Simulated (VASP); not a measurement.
# Sr2SiS4 (P2_1/m) in VASP: relaxation of cell and atoms with LDA

Aim: the relaxation of cell and atoms of Sr2SiS4 with LDA.

All numbers are computed with VASP 6.6.1; they aren't measurements. Logs are shortened: lines on timing, memory, paths and dates and some standing lists are left out, and cuts for length are marked.

**1. The cell of the first run**

It takes space group P2_1/m (No. 11, monoclinic). The conventional cell has a = 6.609 Å, b = 6.660 Å, c = 8.262 Å, α = 90.00°, β = 108.22°, γ = 90.00°. Sr (site symmetry m) has 9 S at 2.96 to 3.80 Å and 4 Si at 3.51 to 3.93 Å and 4 Sr at 4.08 to 4.30 Å within 4.3 Å. Within 4.4 Å of Sr (site symmetry m) lie 9 S at 3.04 to 4.35 Å and 3 Si at 3.71 to 3.89 Å and 2 Sr at 4.08 to 4.21 Å. Within 2.8 Å of Si (site symmetry m) lie 4 S at 2.12 to 2.13 Å. S (site symmetry m) has 1 Si at 2.12 Å within 2.8 Å. S (site symmetry m) has 1 Si at 2.13 Å within 2.8 Å. Within 2.8 Å of S (site symmetry 1) lie 1 Si at 2.12 Å.

**2. Relaxation of cell and atoms, LDA**

INCAR

```
SYSTEM = Sr2SiS4
ALGO = Normal
EDIFF = 1E-6
EDIFFG = -0.01
ENCUT = 600
GGA = CA
IBRION = 2
ISIF = 3
ISMEAR = -1
KPAR = 4
LASPH = .True.
LCHARG = .False.
LREAL = .False.
LWAVE = .False.
NELM = 60
NSW = 80
PREC = Accurate
SIGMA = 0.01
```

KPOINTS

```
k-points
0
Gamma
  5 4 4
  0 0 0
```

POSCAR

```
Sr2SiS4
1.0
    6.6087392000      0.0000000000      0.0000000000
    0.0000000000      6.6595424000      0.0000000000
   -2.5827483000      0.0000000000      7.8482298000
Sr Si S
4 2 8
Direct
    0.2836712000      0.7500000000      0.9518091200
    0.7163288000      0.2500000000      0.0481908800
    0.2248299000      0.7500000000      0.4292637700
    0.7751701000      0.2500000000      0.5707362300
    0.7213010300      0.7500000000      0.7968462000
    0.2786989700      0.2500000000      0.2031538000
    0.8864534300      0.7500000000      0.0615759400
    0.1135465700      0.2500000000      0.9384240600
    0.9169004800      0.7500000000      0.6356679800
    0.0830995200      0.2500000000      0.3643320200
    0.5103841400      0.5019667200      0.7372482000
    0.4896158600      0.0019667200      0.2627518000
    0.4896158600      0.4980332800      0.2627518000
    0.5103841400      0.9980332800      0.7372482000
```

Potentials or basis: VASP PAW LDA potentials, release 64 (Sr_sv, Si, S).

Run with:

```bash
> cat potpaw_LDA.64/Sr_sv/POTCAR potpaw_LDA.64/Si/POTCAR potpaw_LDA.64/S/POTCAR > POTCAR
> mpirun -np 4 vasp_std > vasp.out
```

OUTCAR:

```text
SYSTEM = Sr2SiS4
   EDIFF = 1E-6
   EDIFFG = -0.01
   ENCUT = 600
   GGA = CA
   IBRION = 2
   ISIF = 3
   ISMEAR = -1
   LASPH = .True.
   LREAL = .False.
   NELM = 60
   NSW = 80
   PREC = Accurate

 ion  position               nearest neighbor table
   1  0.284  0.750  0.952-   9 2.96  12 3.01  13 3.01   7 3.03  11 3.13  14 3.13   8 3.51   8 3.51
                             5 3.51   5 3.53   7 3.80   6 3.93   6 3.93   3 4.08   3 4.21   2 4.30
   2  0.716  0.250  0.048-  10 2.96  11 3.01  14 3.01   8 3.03  13 3.13  12 3.13   7 3.51   7 3.51
                             6 3.51   6 3.53   8 3.80   5 3.93   5 3.93   4 4.08   4 4.21   1 4.30
   3  0.225  0.750  0.429-   9 3.04  12 3.05  13 3.05  11 3.12  14 3.12   7 3.16  10 3.46  10 3.46
                             5 3.71   6 3.89   6 3.89   1 4.08   1 4.21   4 4.80   4 4.80   4 4.84
   4  0.775  0.250  0.571-  10 3.04  11 3.05  14 3.05  13 3.12  12 3.12   8 3.16   9 3.46   9 3.46
                             6 3.71   5 3.89   5 3.89   2 4.08   2 4.21   3 4.80   3 4.80   3 4.84
   5  0.721  0.750  0.797-   7 2.12  11 2.12  14 2.12   9 2.13   1 3.51   1 3.53   3 3.71   4 3.89
                             4 3.89   2 3.93   2 3.93
   6  0.279  0.250  0.203-   8 2.12  12 2.12  13 2.12  10 2.13   2 3.51   2 3.53   4 3.71   3 3.89
                             3 3.89   1 3.93   1 3.93
   7  0.886  0.750  0.062-   5 2.12   1 3.03   3 3.16   2 3.51   2 3.51   1 3.80
   8  0.114  0.250  0.938-   6 2.12   2 3.03   4 3.16   1 3.51   1 3.51   2 3.80
   9  0.917  0.750  0.636-   5 2.13   1 2.96   3 3.04   4 3.46   4 3.46
  10  0.083  0.250  0.364-   6 2.13   2 2.96   4 3.04   3 3.46   3 3.46
  11  0.510  0.502  0.737-   5 2.12   2 3.01   4 3.05   3 3.12   1 3.13
  12  0.490  0.002  0.263-   6 2.12   1 3.01   3 3.05   4 3.12   2 3.13
  13  0.490  0.498  0.263-   6 2.12   1 3.01   3 3.05   4 3.12   2 3.13
  14  0.510  0.998  0.737-   5 2.12   2 3.01   4 3.05   3 3.12   1 3.13

  LATTYP: Found a simple monoclinic cell.
 ALAT       =     6.6087392000
 B/A-ratio  =     1.0076872757
 C/A-ratio  =     1.2502054482
 COS(beta)  =    -0.3125950406

  Lattice vectors:

 A1 = (   6.6087392000,   0.0000000000,   0.0000000000)
 A2 = (   0.0000000000,   6.6595424000,   0.0000000000)
 A3 = (  -2.5827483000,   0.0000000000,   7.8482298000)

Analysis of symmetry for initial positions (statically):
=====================================================================
 Subroutine PRICEL returns:
 Original cell was already a primitive cell.

 Routine SETGRP: Setting up the symmetry group for a
 simple monoclinic supercell.

 Subroutine GETGRP returns: Found  4 space group operations
 (whereof  2 operations were pure point group operations)
 out of a pool of  4 trial point group operations.

The static configuration has the point symmetry S_2 .
 The point group associated with its full space group is C_2h.

Analysis of symmetry for dynamics (positions and initial velocities):
=====================================================================
 Subroutine PRICEL returns:
 Original cell was already a primitive cell.

 Routine SETGRP: Setting up the symmetry group for a
 simple monoclinic supercell.

 Subroutine GETGRP returns: Found  4 space group operations
 (whereof  2 operations were pure point group operations)
 out of a pool of  4 trial point group operations.

The dynamic configuration has the point symmetry S_2 .
 The point group associated with its full space group is C_2h.

 Subroutine INISYM returns: Found  4 space group operations
 (whereof  2 operations are pure point group operations),
 and found     1 'primitive' translations

----------------------------------------------------------------------------------------

                                     Primitive cell

  volume of cell :     345.4098

  direct lattice vectors                    reciprocal lattice vectors
     6.608739200  0.000000000  0.000000000     0.151314792  0.000000000  0.049795691
     0.000000000  6.659542400  0.000000000     0.000000000  0.150160467  0.000000000
    -2.582748300  0.000000000  7.848229800     0.000000000  0.000000000  0.127417268

  length of vectors
     6.608739200  6.659542400  8.262281754     0.159297763  0.150160467  0.127417268

  position of ions in fractional coordinates (direct lattice)
     0.283671200  0.750000000  0.951809120
     0.716328800  0.250000000  0.048190880
     0.224829900  0.750000000  0.429263770
     0.775170100  0.250000000  0.570736230
     0.721301030  0.750000000  0.796846200
     0.278698970  0.250000000  0.203153800
     0.886453430  0.750000000  0.061575940
     0.113546570  0.250000000  0.938424060
     0.916900480  0.750000000  0.635667980
     0.083099520  0.250000000  0.364332020
     0.510384140  0.501966720  0.737248200
     0.489615860  0.001966720  0.262751800
     0.489615860  0.498033280  0.262751800
     0.510384140  0.998033280  0.737248200

  ion indices of the primitive-cell ions
   primitive index   ion index
                 1           1
                 2           2
                 3           3
                 4           4
                 5           5
                 6           6
                 7           7
                 8           8
                 9           9
                10          10
                11          11
                12          12
                13          13
                14          14

----------------------------------------------------------------------------------------

 KPOINTS: k-points

Automatic generation of k-mesh.
 Grid dimensions read from file:
 generate k-points for:    5    4    4

 Generating k-lattice:

  Cartesian coordinates                     Fractional coordinates (reciprocal lattice)
     0.030262958  0.000000000  0.009959138     0.200000000  0.000000000 -0.000000000
     0.000000000  0.037540117  0.000000000     0.000000000  0.250000000  0.000000000
     0.000000000  0.000000000  0.031854317     0.000000000  0.000000000  0.250000000

  Length of vectors
     0.031859553  0.037540117  0.031854317

  Shift w.r.t. Gamma in fractional coordinates (k-lattice)
     0.000000000  0.000000000  0.000000000

 Subroutine IBZKPT returns following result:
 ===========================================

 Found     33 irreducible k-points:

 Following reciprocal coordinates:
            Coordinates               Weight
  0.000000  0.000000  0.000000      1.000000
  0.200000  0.000000 -0.000000      2.000000
  0.400000  0.000000 -0.000000      2.000000
  0.000000  0.250000  0.000000      2.000000
  0.200000  0.250000 -0.000000      4.000000
  0.400000  0.250000 -0.000000      4.000000
[... 16 lines left out ...]
 -0.400000  0.500000  0.250000      2.000000
 -0.200000  0.500000  0.250000      2.000000
 [... further k-points ...]
   k-points           NKPTS =     33   k-points in BZ     NKDIM =     33   number of bands    NBANDS=     57
   number of dos      NEDOS =    301   number of ions     NIONS =     14
   total plane-waves  NPLWV = 204120
   dimension x,y,z NGX =    54 NGY =   54 NGZ =   70
   dimension x,y,z NGXF=   108 NGYF=  108 NGZF=  140
   ions per type =               4   2   8
   NGX,Y,Z   is equivalent  to a cutoff of  13.58, 13.48, 14.08 a.u.
   NGXF,Y,Z  is equivalent  to a cutoff of  27.17, 26.96, 28.17 a.u.
 SYSTEM =  Sr2SiS4
   PREC   = accura    normal or accurate (medium, high low for compatibility)
   ISTART =      0    job   : 0-new  1-cont  2-samecut
   ICHARG =      2    charge: 1-file 2-atom 10-const
   ISPIN  =      1    spin polarized calculation?
   LNONCOLLINEAR =      F non collinear calculations
   LSORBIT =      F    spin-orbit coupling
   LASPH  =      T    aspherical Exc in radial PAW
   ENCUT  =  600.0 eV  44.10 Ry    6.64 a.u.  13.20 13.30 16.50*2*pi/ulx,y,z
   NELM   =     60;   NELMIN=  2; NELMDL= -5     # of ELM steps
   EDIFF  = 0.1E-05   stopping-criterion for ELM
   LREAL  =      F    real-space projection
   EDIFFG = -.1E-01   stopping-criterion for IOM
   NSW    =     80    number of steps for IOM
   IBRION =      2    ionic relax: 0-MD 1-quasi-New 2-CG
   NFREE  =      1    steps in history (QN), initial steepest desc. (CG)
   ISIF   =      3    stress and relaxation
   ISYM   =      2    0-nonsym 1-usesym 2-fastsym
   POTIM  = 0.5000    time-step for ionic-motion
   TEBEG  =    0.0;   TEEND  =   0.0 temperature during run
   PSTRESS=    0.0 pullay stress
   NELECT =      96.0000    total number of electrons
   NUPDOWN=      -1.0000    fix difference up-down
   EMIN   =  10.00;   EMAX   =-10.00  energy-range for DOS
   EFERMI =   0.00;   METHOD = LEGACY
   ISMEAR =    -1;   SIGMA  =   0.01  broadening in eV -4-tet -1-fermi 0-gaus
   EFERMI_NEDOS =   21; number of points for ismear=-14 and -15
   IALGO  =     38    algorithm
   IMIX   =      4    mixing-type and parameters
     AMIX     =   0.40;   BMIX     =  1.00
     AMIX_MAG =   1.60;   BMIX_MAG =  1.00
  volume/ion in A,a.u.               =      24.67       166.50
  Fermi-wavevector in a.u.,A,eV,Ry     =   1.068367  2.018920 15.529790  1.141407
  Thomas-Fermi vector in A             =   2.204013
   LORBIT       =      0    0 simple, 1 ext, 2 COOP (PROOUT), +10 PAW based schemes
   GGA     = CA    functional components
   LHFCALC =     F    Hartree Fock is set to
   AEXX    =    0.0000 exact exchange contribution
   IVDW    =     0    specifies the selected vdW correction
   LEPSILON=     F    determine dielectric tensor
   LRPA    =     F    only Hartree local field effects (RPA)
 conjugate gradient relaxation of ions
 non-spin polarized calculation
  energy-cutoff  :      600.00
  volume of cell :      345.41
 maximum number of plane-waves:     11553
 NGX is ok and might be reduce to    54
   NGX = 27   NGY = 27   NGZ = 33

--------------------------------------- Ionic step        1  -------------------------------------------

 number of electron      96.0000005 magnetization

 Free energy of the ion-electron system (eV)
  ---------------------------------------------------
  ext. energy  EPLUGINS =         0.00000000
  ---------------------------------------------------
  free energy    TOTEN  =       -79.73511408 eV

  energy without entropy =      -79.73511408  energy(sigma->0) =      -79.73511408

------------------------ aborting loop because EDIFF is reached ----------------------------------------

  FORCE on cell =-STRESS in cart. coord.  units (eV):
  Direction    XX          YY          ZZ          XY          YZ          ZX
  --------------------------------------------------------------------------------------
  -------------------------------------------------------------------------------------
  Total       -6.3169896     -6.1976430     -6.5099682      0.0000000      0.0000000      0.0914701
  in kB      -29.3012421    -28.7476550    -30.1963700      0.0000000      0.0000000      0.4242824
  external PRESSURE =     -29.4150890 kB  Pullay stress =       0.0000000 kB
[... 125 lines left out ...]
  FREE ENERGIE OF THE ION-ELECTRON SYSTEM (eV)
  ---------------------------------------------------
  free  energy   TOTEN  =       -79.8962992101 eV

  energy  without entropy=      -79.8962992101  energy(sigma->0) =      -79.89629921

[... ionic steps 4 to 20 ...]

--------------------------------------- Ionic step       21  -------------------------------------------

 number of electron      96.0000001 magnetization

------------------------ aborting loop because EDIFF is reached ----------------------------------------

  FORCE on cell =-STRESS in cart. coord.  units (eV):
  Direction    XX          YY          ZZ          XY          YZ          ZX
  --------------------------------------------------------------------------------------
  -------------------------------------------------------------------------------------
  Total        0.0293927      0.0157609     -0.0015214      0.0000000      0.0000000     -0.0145227
  in kB        0.1475329      0.0791096     -0.0076363      0.0000000      0.0000000     -0.0728946
  external PRESSURE =       0.0730021 kB  Pullay stress =       0.0000000 kB
[... 81 lines left out ...]
  energy  without entropy=      -79.9965278682  energy(sigma->0) =      -79.99652787

--------------------------------------- Ionic step       23  -------------------------------------------

 number of electron      96.0000001 magnetization

 Free energy of the ion-electron system (eV)
  ---------------------------------------------------
  ext. energy  EPLUGINS =         0.00000000
  ---------------------------------------------------
  free energy    TOTEN  =       -79.99655454 eV

  energy without entropy =      -79.99655454  energy(sigma->0) =      -79.99655454

 E-fermi :   3.4473     XC(G=0):  -9.7111

 val. band max:        3.2087926404   @ k =   0.0000   0.0000   0.0000
 cond. band min:       5.8076201366   @ k =   0.4000   0.0000  -0.0000
 fundamental gap:      2.5988274963
 Fermi energy:         3.4472673729

 k-point     1 :       0.0000    0.0000    0.0000
  band No.  band energies     occupation
      1     -30.7385      2.00000
      2     -30.7348      2.00000
      3     -30.3100      2.00000
      4     -30.3012      2.00000
      5     -13.0955      2.00000
      6     -13.0278      2.00000
[... 1429 lines left out ...]
     56       7.8713      0.00000
     57       8.2777      0.00000

 [... further k-points ...]
[... 5 lines left out ...]
  --------------------------------------------------------------------------------------
  -------------------------------------------------------------------------------------
  Total       -0.0139599     -0.0091893      0.0151462      0.0000000      0.0000000     -0.0045132
  in kB       -0.0700629     -0.0461201      0.0760170      0.0000000      0.0000000     -0.0226512
  external PRESSURE =      -0.0133887 kB  Pullay stress =       0.0000000 kB
[... 29 lines left out ...]
  FREE ENERGIE OF THE ION-ELECTRON SYSTEM (eV)
  ---------------------------------------------------
  free  energy   TOTEN  =       -79.9965545410 eV

  energy  without entropy=      -79.9965545410  energy(sigma->0) =      -79.99655454

 reached required accuracy - stopping structural energy minimisation
```

Run time: 43 min. Hardware: 4 MPI ranks of AMD EPYC 9R45 (Zen 5), shared host; peak memory 0.84 GiB.

Results:

| Property | Result |
| --- | --- |
| Free energy | -79.9966 eV |
| Relaxed volume | 22.80 Å³/atom |
| Relaxed cell | a = 6.443 Å, b = 6.463 Å, c = 8.085 Å, α = 90.00°, β = 108.52°, γ = 90.00° |
| Space group after relaxing (to 0.1 Å) | P2_1/m (No. 11) |
| Energy gained by relaxing | 18.7 meV/atom |
| Ionic steps | 23 |
| Pressure after relaxing | 0.0 GPa |
| Largest force after relaxing | 0.006 eV/Å |
| Band gap on the k mesh | 2.60 eV (least direct gap 2.69 eV) |

Forces on the atoms (eV/Å):
```
Sr   0.003  0.000  0.002
Sr  -0.003  0.000 -0.002
Sr   0.000  0.000  0.001
Sr   0.000  0.000 -0.001
Si  -0.001  0.000 -0.004
Si   0.001  0.000  0.004
S   -0.004  0.000  0.003
S    0.004  0.000 -0.003
S    0.005  0.000  0.004
S   -0.005  0.000 -0.004
S    0.000  0.000 -0.002
S    0.000  0.000  0.002
S    0.000  0.000  0.002
S    0.000  0.000 -0.002
```

The path:
```tsv
step	energy change (eV)	largest force (eV/Å)	pressure (GPa)	volume (Å³)
1	0.0000	0.0982	-2.94	345.41
2	-0.1418	0.7891	1.23	323.26
3	-0.1612	0.5860	0.07	328.70
4	-0.2390	0.2087	0.08	323.24
5	-0.2499	0.0928	0.13	320.18
6	-0.2499	0.0931	0.14	320.35
7	-0.2528	0.1269	-0.16	321.33
8	-0.2528	0.1314	-0.17	321.38
9	-0.2555	0.0801	-0.10	320.94
10	-0.2567	0.0826	0.06	320.11
11	-0.2569	0.0716	0.02	320.31
12	-0.2586	0.0712	-0.04	320.15
13	-0.2591	0.0833	-0.10	320.01
14	-0.2600	0.0493	0.02	319.25
15	-0.2600	0.0492	0.03	319.25
16	-0.2606	0.0358	0.02	319.19
17	-0.2612	0.0218	0.03	319.01
18	-0.2613	0.0166	-0.03	319.30
19	-0.2613	0.0176	-0.03	319.31
20	-0.2614	0.0187	0.04	319.12
21	-0.2614	0.0103	0.01	319.20
22	-0.2614	0.0100	0.01	319.20
23	-0.2614	0.0065	0.00	319.23
```

Final structure:
```xyz
14
Lattice="6.4430 0.0000 -0.0210 0.0000 6.4627 0.0000 -2.5429 0.0000 7.6749" Properties=species:S:1:pos:R:3 pbc="T T T"
Sr   -0.5949    4.8470    7.2880
Sr    4.4950    1.6157    0.3659
Sr    0.3449    4.8470    3.2795
Sr    3.5552    1.6157    4.3744
Si    2.5976    4.8470    6.0881
Si    1.3025    1.6157    1.5658
S     5.5432    4.8470    0.4872
S    -1.6431    1.6157    7.1668
S     4.2877    4.8470    4.8155
S    -0.3876    1.6157    2.8384
S     1.3633    3.2051    5.6276
S     2.5368    6.4365    2.0263
S     2.5368    3.2576    2.0263
S     1.3633    0.0262    5.6276
```

A k mesh can miss the band edges.
